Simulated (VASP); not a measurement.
# ScCl (R-3m) in VASP: notebook

Runs on ScCl. Level: r2SCAN. Tasks: single point.

Everything below comes from runs of VASP 6.6.1. Logs are shortened: lines on timing, memory, paths and dates and some standing lists are left out, and cuts for length are marked.

**1. The cell of the first run**

Symmetry: R-3m, No. 166, trigonal system. Conventional cell: a = 3.473 Å, b = 3.473 Å, c = 26.710 Å, α = 90.00°, β = 90.00°, γ = 120.00°. Within 3.5 Å of Sc (site symmetry 3m) lie 3 Cl at 2.59 Å and 9 Sc at 3.21 to 3.47 Å. Within 3.5 Å of Cl (site symmetry 3m) lie 3 Sc at 2.59 Å and 6 Cl at 3.47 Å.

**2. Single point, r2SCAN**

The input, POSCAR:

```
ScCl
1.0
    1.7365000000      1.0025690000      8.9033330000
   -1.7365000000      1.0025690000      8.9033330000
    0.0000000000     -2.0051370000      8.9033330000
Sc Cl
2 2
Direct
    0.2137000000      0.2137000000      0.2137000000
    0.7863000000      0.7863000000      0.7863000000
    0.3914000000      0.3914000000      0.3914000000
    0.6086000000      0.6086000000      0.6086000000
```

The input, INCAR.step1:

```
SYSTEM = ScCl
PREC = Accurate ; ENCUT = 520
ISMEAR = 1 ; SIGMA = 0.25
LREAL = .FALSE. ; LASPH = .TRUE.
NELM = 80 ; NBANDS = 26
GGA = PE ; ALGO = Normal
EDIFF = 1E-4 ; LWAVE = .TRUE.
LCHARG = .FALSE.
```

The input, INCAR.step2:

```
SYSTEM = ScCl
PREC = Accurate ; ENCUT = 520
EDIFF = 1E-6 ; ISMEAR = 1
SIGMA = 0.25 ; LREAL = .FALSE.
LASPH = .TRUE. ; NELM = 80
ALGO = Normal ; ISIF = 2
LWAVE = .FALSE. ; LCHARG = .FALSE.
METAGGA = R2SCAN ; LMIXTAU = .TRUE.
NBANDS = 26 ; ISTART = 1
```

The input, KPOINTS:

```
regular mesh
0
G
  8 8 8
  0 0 0
```

Potentials or basis: VASP PAW PBE potentials, release 64 (Sc_sv, Cl).

Launch:

```console
$ cat potpaw_PBE.64/Sc_sv/POTCAR potpaw_PBE.64/Cl/POTCAR > POTCAR
$ cp INCAR.step1 INCAR
$ mpirun -np 1 vasp_std > vasp.out
$ cp INCAR.step2 INCAR
$ mpirun -np 1 vasp_std > vasp.out
```

OUTCAR:

```text
SYSTEM = ScCl
   PREC = Accurate
   ENCUT = 520
   EDIFF = 1E-6
   ISMEAR = 1
   LREAL = .FALSE.
   LASPH = .TRUE.
   NELM = 80
   ISIF = 2
   METAGGA = R2SCAN
   ISTART = 1

 ion  position               nearest neighbor table
   1  0.214  0.214  0.214-   4 2.59   4 2.59   4 2.59   2 3.21   2 3.21   2 3.21
   2  0.786  0.786  0.786-   3 2.59   3 2.59   3 2.59   1 3.21   1 3.21   1 3.21
   3  0.391  0.391  0.391-   2 2.59   2 2.59   2 2.59
   4  0.609  0.609  0.609-   1 2.59   1 2.59   1 2.59

  LATTYP: Found a trigonal (rhomboedric) cell.
 ALAT       =     9.1263308815
 COS(alpha) =     0.9275919002

  Lattice vectors:

 A1 = (   1.7365000000,   1.0025690000,   8.9033330000)
 A2 = (  -1.7365000000,   1.0025690000,   8.9033330000)
 A3 = (   0.0000000000,  -2.0051370000,   8.9033330000)

Analysis of symmetry for initial positions (statically):
=====================================================================
 Subroutine PRICEL returns:
 Original cell was already a primitive cell.

 Routine SETGRP: Setting up the symmetry group for a
 trigonal (rhombohedral) supercell.

 Subroutine GETGRP returns: Found 12 space group operations
 (whereof 12 operations were pure point group operations)
 out of a pool of 12 trial point group operations.

The static configuration has the point symmetry D_3d.

Analysis of symmetry for dynamics (positions and initial velocities):
=====================================================================
 Subroutine PRICEL returns:
 Original cell was already a primitive cell.

 Routine SETGRP: Setting up the symmetry group for a
 trigonal (rhombohedral) supercell.

 Subroutine GETGRP returns: Found 12 space group operations
 (whereof 12 operations were pure point group operations)
 out of a pool of 12 trial point group operations.

The dynamic configuration has the point symmetry D_3d.

 Subroutine INISYM returns: Found 12 space group operations
 (whereof 12 operations are pure point group operations),
 and found     1 'primitive' translations

----------------------------------------------------------------------------------------

                                     Primitive cell

  volume of cell :      93.0021

  direct lattice vectors                    reciprocal lattice vectors
     1.736500000  1.002569000  8.903333000     0.287935502  0.166239652  0.037439157
    -1.736500000  1.002569000  8.903333000    -0.287935502  0.166239652  0.037439157
     0.000000000 -2.005137000  8.903333000     0.000000000 -0.332479305  0.037439175

  length of vectors
     9.126330882  9.126330882  9.126330747     0.334580582  0.334580582  0.334580603

  position of ions in fractional coordinates (direct lattice)
     0.213700000  0.213700000  0.213700000
     0.786300000  0.786300000  0.786300000
     0.391400000  0.391400000  0.391400000
     0.608600000  0.608600000  0.608600000

  ion indices of the primitive-cell ions
   primitive index   ion index
                 1           1
                 2           2
                 3           3
                 4           4

----------------------------------------------------------------------------------------

 KPOINTS: regular mesh

Automatic generation of k-mesh.
 Grid dimensions read from file:
 generate k-points for:    8    8    8

 Generating k-lattice:

  Cartesian coordinates                     Fractional coordinates (reciprocal lattice)
     0.035991938  0.020779957  0.004679895     0.125000000  0.000000000  0.000000000
    -0.035991938  0.020779957  0.004679895     0.000000000  0.125000000  0.000000000
     0.000000000 -0.041559913  0.004679897     0.000000000  0.000000000  0.125000000

  Length of vectors
     0.041822573  0.041822573  0.041822575

  Shift w.r.t. Gamma in fractional coordinates (k-lattice)
     0.000000000  0.000000000  0.000000000

 Subroutine IBZKPT returns following result:
 ===========================================

 Found     65 irreducible k-points:

 Following reciprocal coordinates:
            Coordinates               Weight
  0.000000  0.000000  0.000000      1.000000
  0.125000 -0.000000  0.000000      6.000000
  0.250000 -0.000000  0.000000      6.000000
  0.375000 -0.000000  0.000000      6.000000
  0.500000 -0.000000  0.000000      3.000000
  0.125000  0.125000  0.000000      6.000000
[... 16 lines left out ...]
  0.250000  0.125000  0.125000      6.000000
  0.375000  0.125000  0.125000      6.000000
 [... further k-points ...]
   k-points           NKPTS =     65   k-points in BZ     NKDIM =     65   number of bands    NBANDS=     26
   number of dos      NEDOS =    301   number of ions     NIONS =      4
   total plane-waves  NPLWV = 343000
   dimension x,y,z NGX =    70 NGY =   70 NGZ =   70
   dimension x,y,z NGXF=   140 NGYF=  140 NGZF=  140
   ions per type =               2   2
   NGX,Y,Z   is equivalent  to a cutoff of  12.75, 12.75, 12.75 a.u.
   NGXF,Y,Z  is equivalent  to a cutoff of  25.50, 25.50, 25.50 a.u.
 SYSTEM =  ScCl
   PREC   = accura    normal or accurate (medium, high low for compatibility)
   ISTART =      1    job   : 0-new  1-cont  2-samecut
   ICHARG =      0    charge: 1-file 2-atom 10-const
   ISPIN  =      1    spin polarized calculation?
   LNONCOLLINEAR =      F non collinear calculations
   LSORBIT =      F    spin-orbit coupling
   LASPH  =      T    aspherical Exc in radial PAW
   ENCUT  =  520.0 eV  38.22 Ry    6.18 a.u.  16.97 16.97 16.97*2*pi/ulx,y,z
   NELM   =     80;   NELMIN=  2; NELMDL=  0     # of ELM steps
   EDIFF  = 0.1E-05   stopping-criterion for ELM
   LREAL  =      F    real-space projection
   EDIFFG = 0.1E-04   stopping-criterion for IOM
   NSW    =      0    number of steps for IOM
   IBRION =     -1    ionic relax: 0-MD 1-quasi-New 2-CG
   NFREE  =      0    steps in history (QN), initial steepest desc. (CG)
   ISIF   =      2    stress and relaxation
   ISYM   =      2    0-nonsym 1-usesym 2-fastsym
   POTIM  = 0.5000    time-step for ionic-motion
   TEBEG  =    0.0;   TEEND  =   0.0 temperature during run
   PSTRESS=    0.0 pullay stress
   NELECT =      36.0000    total number of electrons
   NUPDOWN=      -1.0000    fix difference up-down
   EMIN   =  10.00;   EMAX   =-10.00  energy-range for DOS
   EFERMI =   0.00;   METHOD = LEGACY
   ISMEAR =     1;   SIGMA  =   0.25  broadening in eV -4-tet -1-fermi 0-gaus
   EFERMI_NEDOS =   21; number of points for ismear=-14 and -15
   IALGO  =     38    algorithm
   IMIX   =      4    mixing-type and parameters
     AMIX     =   0.40;   BMIX     =  1.00
     AMIX_MAG =   1.60;   BMIX_MAG =  1.00
  volume/ion in A,a.u.               =      23.25       156.90
  Fermi-wavevector in a.u.,A,eV,Ry     =   1.193103  2.254638 19.367834  1.423496
  Thomas-Fermi vector in A             =   2.329126
   LORBIT       =      0    0 simple, 1 ext, 2 COOP (PROOUT), +10 PAW based schemes
   METAGGA = R2SCAN    functional components
   LHFCALC =     F    Hartree Fock is set to
   AEXX    =    0.0000 exact exchange contribution
   IVDW    =     0    specifies the selected vdW correction
   LEPSILON=     F    determine dielectric tensor
   LRPA    =     F    only Hartree local field effects (RPA)
 non-spin polarized calculation
 Methfessel and Paxton  Order N= 1 SIGMA  =   0.25
  energy-cutoff  :      520.00
  volume of cell :       93.00
 maximum number of plane-waves:      2528
 NGX is ok and might be reduce to    70
   NGX = 33   NGY = 33   NGZ = 33

 number of electron      35.9999998 magnetization

 Free energy of the ion-electron system (eV)
  ---------------------------------------------------
  ext. energy  EPLUGINS =         0.00000000
  ---------------------------------------------------
  free energy    TOTEN  =       -41.30315583 eV

  energy without entropy =      -41.24670673  energy(sigma->0) =      -41.28433946

 E-fermi :   3.9014     XC(G=0):  -9.9061

 val. band max:        3.8973433396   @ k =   0.3750   0.3750   0.1250
 cond. band min:       3.9062075263   @ k =  -0.2500   0.2500   0.0000
 fundamental gap:      0.0088641867
 Fermi energy:         3.9014110223

 k-point     1 :       0.0000    0.0000    0.0000
  band No.  band energies     occupation
      1     -47.9741      2.00000
      2     -47.9384      2.00000
      3     -25.7138      2.00000
      4     -25.5607      2.00000
      5     -25.5607      2.00000
      6     -25.5213      2.00000
[... 18 lines left out ...]
     25       6.3709     -0.00000
     26       7.2453     -0.00000

 k-point     2 :       0.1250   -0.0000    0.0000
  band No.  band energies     occupation
      1     -47.9701      2.00000
      2     -47.9368      2.00000
      3     -25.7031      2.00000
      4     -25.5998      2.00000
      5     -25.5689      2.00000
      6     -25.5483      2.00000
[... 18 lines left out ...]
     25       6.5282     -0.00000
     26       7.1984     -0.00000

 k-point     3 :       0.2500   -0.0000    0.0000
  band No.  band energies     occupation
      1     -47.9599      2.00000
      2     -47.9333      2.00000
      3     -25.6879      2.00000
      4     -25.6725      2.00000
      5     -25.5990      2.00000
      6     -25.5881      2.00000
[... 18 lines left out ...]
     25       6.8608     -0.00000
     26       7.4865     -0.00000

 k-point     4 :       0.3750   -0.0000    0.0000
  band No.  band energies     occupation
      1     -47.9485      2.00000
      2     -47.9311      2.00000
      3     -25.7380      2.00000
      4     -25.7203      2.00000
      5     -25.6066      2.00000
      6     -25.5916      2.00000
[... 18 lines left out ...]
     25       7.2047     -0.00000
     26       7.5703     -0.00000
[... 496 lines left out ...]
      1     -47.9741      2.00000
      2     -47.9384      2.00000
      3     -25.7138      2.00000
      4     -25.5607      2.00000
      5     -25.5607      2.00000
      6     -25.5213      2.00000
[... 18 lines left out ...]
     25       6.3698     -0.00000
     26       7.2463     -0.00000

 k-point    23 :       0.2500    0.1250    0.1250
  band No.  band energies     occupation
      1     -47.9701      2.00000
      2     -47.9368      2.00000
      3     -25.7031      2.00000
      4     -25.5998      2.00000
      5     -25.5689      2.00000
      6     -25.5483      2.00000
[... 18 lines left out ...]
     25       6.5249     -0.00000
     26       7.1873     -0.00000

 k-point    24 :       0.3750    0.1250    0.1250
  band No.  band energies     occupation
      1     -47.9599      2.00000
      2     -47.9333      2.00000
      3     -25.6879      2.00000
      4     -25.6725      2.00000
      5     -25.5990      2.00000
      6     -25.5881      2.00000
[... 18 lines left out ...]
     25       6.8588     -0.00000
     26       7.4974     -0.00000

 [... further k-points ...]

------------------------ aborting loop because EDIFF is reached ----------------------------------------

  FORCE on cell =-STRESS in cart. coord.  units (eV):
  Direction    XX          YY          ZZ          XY          YZ          ZX
  --------------------------------------------------------------------------------------
  -------------------------------------------------------------------------------------
  Total        0.6050250      0.6050249      0.1843364      0.0000000      0.0000000      0.0000000
  in kB       10.4229606     10.4229590      3.1756226      0.0000000      0.0000001      0.0000000
  external PRESSURE =       8.0071807 kB  Pullay stress =       0.0000000 kB

 VOLUME and BASIS-vectors are now :
 -----------------------------------------------------------------------------
  energy-cutoff  :      520.00
  volume of cell :       93.00
      direct lattice vectors                 reciprocal lattice vectors
     1.736500000  1.002569000  8.903333000     0.287935502  0.166239652  0.037439157
    -1.736500000  1.002569000  8.903333000    -0.287935502  0.166239652  0.037439157
     0.000000000 -2.005137000  8.903333000     0.000000000 -0.332479305  0.037439175

 POSITION                                       TOTAL-FORCE (eV/Angst)
 -----------------------------------------------------------------------------------
      0.00000      0.00000      5.70793         0.000000      0.000000      0.356626
      0.00000      0.00000     21.00207         0.000000     -0.000000     -0.356626
      0.00000      0.00000     10.45429         0.000000      0.000000      0.191678
      0.00000      0.00000     16.25571         0.000000     -0.000000     -0.191678
 -----------------------------------------------------------------------------------
    total drift:                               -0.000000     -0.000000      0.000000

  FREE ENERGIE OF THE ION-ELECTRON SYSTEM (eV)
  ---------------------------------------------------
  free  energy   TOTEN  =       -41.3031558306 eV

  energy  without entropy=      -41.2467067283  energy(sigma->0) =      -41.28433946
```

It took 30 min on 1 thread of Intel Xeon 6975P-C (Granite Rapids), shared host; peak memory 0.85 GiB.

Results:

```
Free energy            : -41.3032 eV
Pressure               : 0.8 GPa
Largest force          : 0.357 eV/Å
Band gap on the k mesh : zero (bands 18 and 19 overlap by 0.41 eV)
```

Forces in eV/Å, atoms in the order of the input:
```
Sc   0.000  0.000  0.357
Sc   0.000  0.000 -0.357
Cl   0.000  0.000  0.192
Cl   0.000  0.000 -0.192
```

Stress tensor (GPa, compression positive):
```
1.04 0.00 0.00
0.00 1.04 0.00
0.00 0.00 0.32
```

Caveat: the PAW data sets were made with another functional, which shifts forces and pressure a little.

**3. Single point, r2SCAN**

POSCAR is that of step 2.

The input, INCAR.step1:

```
SYSTEM = ScCl
PREC     = Accurate       ! precision mode
ENCUT    = 520            ! plane-wave cutoff, eV
ISMEAR   = 1              ! smearing method
SIGMA    = 0.15           ! smearing width, eV
LREAL    = .FALSE.        ! projectors in reciprocal space
LASPH    = .TRUE.         ! aspherical terms in the spheres
NELM     = 100            ! most SCF steps
NBANDS   = 26             ! bands
GGA      = PE             ! functional
ALGO     = Normal         ! electronic algorithm
EDIFF    = 1E-4           ! SCF threshold, eV
LWAVE    = .TRUE.         ! write WAVECAR
LCHARG   = .FALSE.        ! write CHGCAR
```

The input, INCAR.step2:

```
SYSTEM = ScCl
PREC     = Accurate       ! precision mode
ENCUT    = 520            ! plane-wave cutoff, eV
EDIFF    = 1E-6           ! SCF threshold, eV
ISMEAR   = 1              ! smearing method
SIGMA    = 0.15           ! smearing width, eV
LREAL    = .FALSE.        ! projectors in reciprocal space
LASPH    = .TRUE.         ! aspherical terms in the spheres
NELM     = 100            ! most SCF steps
ALGO     = Normal         ! electronic algorithm
ISIF     = 2              ! what is computed and relaxed
LWAVE    = .FALSE.        ! write WAVECAR
LCHARG   = .TRUE.         ! write CHGCAR
METAGGA  = R2SCAN         ! meta-GGA
LMIXTAU  = .TRUE.       
LELF     = .TRUE.         ! ELF
LVHAR    = .TRUE.       
NBANDS   = 26             ! bands
ISTART   = 1
```

The input, KPOINTS:

```
Automatic mesh
0
G
  8 8 8
  0 0 0
```

Potentials or basis: VASP PAW PBE potentials, release 64 (Sc_sv, Cl).

Launch:

```console
$ cat potpaw_PBE.64/Sc_sv/POTCAR potpaw_PBE.64/Cl/POTCAR > POTCAR
$ cp INCAR.step1 INCAR
$ mpirun -np 1 vasp_std > vasp.out
$ cp INCAR.step2 INCAR
$ mpirun -np 1 vasp_std > vasp.out
```

It took 34 min on 1 thread of Intel Xeon 6975P-C (Granite Rapids), shared host; peak memory 0.85 GiB.

Results (log left out):

- Free energy: -41.2834 eV
- Pressure: 0.8 GPa
- Largest force: 0.393 eV/Å
- Band gap on the k mesh: zero (bands 18 and 19 overlap by 0.41 eV)

Forces on the atoms (eV/Å):
```
Sc   0.000  0.000  0.393
Sc   0.000  0.000 -0.393
Cl   0.000  0.000  0.229
Cl   0.000  0.000 -0.229
```

Stress tensor (GPa, compression positive):
```
1.12 0.00 0.00
0.00 1.12 0.00
0.00 0.00 0.08
```

Levels at points of the mesh, in eV from the Fermi level:
```
           k point  band 16  band 17  band 18  band 19  band 20  band 21
(0.00, 0.00, 0.00)    -4.05    -2.40     0.25     1.62     1.62     1.80
(0.50, 0.00, 0.00)    -4.56    -0.59    -0.42    -0.08     1.21     2.17
(0.50, 0.50, 0.00)    -4.54    -0.64    -0.32    -0.16     1.28     2.12
(0.50, 0.50, 0.50)    -4.08    -1.99    -0.04     1.60     1.60     1.82
```

Caveat: the PAW data sets were made with another functional, which shifts forces and pressure a little.

[end of part 1 of 2]
